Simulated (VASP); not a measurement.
LaOF in VASP 6.6.1, single-point calculation

INCAR

```
ISMEAR = -1
ENCUT = 520
LREAL = .FALSE.
LCHARG = .FALSE.
IBRION = -1
SIGMA = 0.02
LASPH = .TRUE.
NELM = 92
NSW = 0
EDIFF = 1E-7
LWAVE = .FALSE.
ISIF = 2
GGA = PE
PREC = Accurate
NBANDS = 33
NELECT = 47.98
```

KPOINTS

```
KPOINTS created by Atomic Simulation Environment
0
Gamma
4 4 3
0 0 0
```

POSCAR

```
La O  F
 1.0000000000000000
     4.1532871423000000    0.0000000000000000    0.0000000000000000
     0.0000000000000000    4.1532871423000000    0.0000000000000000
     0.0000000000000000    0.0000000000000000    5.9344952324999998
 La  O   F
   2   2   2
Cartesian
  0.0000000000000000  2.0766435711499995  4.2266796030075611
  2.0766435711499995  0.0000000000000000  1.7078156294924391
  0.0000000000000000 -0.0000000000000000  2.9672476162499999
  2.0766435711499995  2.0766435711499995  2.9672476162499999
 -0.0000000000000000  0.0000000000000000 -0.0000000000000000
  2.0766435711499995  2.0766435711499995 -0.0000000000000000
```

The recommended PBE PAW datasets give the neutral cell 48 valence electrons.

Command

```
mpirun -np 1 vasp_std
```

Q: How does this run end, and what does it give?

A: It converged. Results: pressure -4.5 GPa; largest force 0.03 eV/Å.

OSZICAR

```
N       E                     dE             d eps       ncg     rms          rms(c)
DAV:   1     0.604854445855E+03    0.60485E+03   -0.18341E+04   840   0.214E+03
DAV:   2     0.140109128588E+03   -0.46475E+03   -0.42033E+03   928   0.374E+02
DAV:   3    -0.255095122424E+02   -0.16562E+03   -0.15742E+03  1160   0.219E+02
DAV:   4    -0.511175180130E+02   -0.25608E+02   -0.25416E+02  1332   0.832E+01
DAV:   5    -0.523848844062E+02   -0.12674E+01   -0.12623E+01  1399   0.223E+01    0.145E+01
DAV:   6    -0.465128723576E+02    0.58720E+01   -0.44067E+01  1304   0.354E+01    0.630E+00
DAV:   7    -0.466471959716E+02   -0.13432E+00   -0.41248E+00  1496   0.155E+01    0.353E+00
DAV:   8    -0.466675322392E+02   -0.20336E-01   -0.13655E+00  1336   0.717E+00    0.175E+00
DAV:   9    -0.466274936535E+02    0.40039E-01   -0.18011E-01  1352   0.294E+00    0.909E-01
DAV:  10    -0.466227890667E+02    0.47046E-02   -0.17982E-01  1280   0.231E+00    0.245E-01
DAV:  11    -0.466263976914E+02   -0.36086E-02   -0.25500E-02  1336   0.112E+00    0.142E-01
DAV:  12    -0.466263732201E+02    0.24471E-04   -0.32602E-03  1456   0.389E-01    0.562E-02
DAV:  13    -0.466264052575E+02   -0.32037E-04   -0.51531E-04  1304   0.131E-01    0.312E-02
DAV:  14    -0.466264532764E+02   -0.48019E-04   -0.15908E-04  1280   0.753E-02    0.145E-02
DAV:  15    -0.466264573308E+02   -0.40544E-05   -0.36037E-05  1288   0.407E-02    0.124E-02
DAV:  16    -0.466264556436E+02    0.16872E-05   -0.74099E-06  1448   0.183E-02    0.612E-03
DAV:  17    -0.466264549298E+02    0.71373E-06   -0.47973E-06  1248   0.119E-02    0.103E-03
DAV:  18    -0.466264549663E+02   -0.36423E-07   -0.44177E-07  1048   0.457E-03
   1 F= -.46626455E+02 E0= -.46625667E+02  d E =-.157609E-02
```

Standard output (part)

```
POSCAR found type information on POSCAR LaO F
 POSCAR found :  3 types and       6 ions
 LDA part: xc-table for (Slater+PW92), standard interpolation
 POSCAR, INCAR and KPOINTS ok, starting setup
 WAVECAR not read
 entering main loop
 the old and the new charge density differ
    0.145E+01
```

The cell is charged and sits in a uniform background.

On sound settings PBE gives a gap of 4.56 eV on its mesh and a pressure of -4.2 GPa for the intended cell.

The VASP run behind this (6 atoms in its input) took 62 s on one MPI rank of Intel Xeon Platinum 8488C. The host was shared with other jobs.
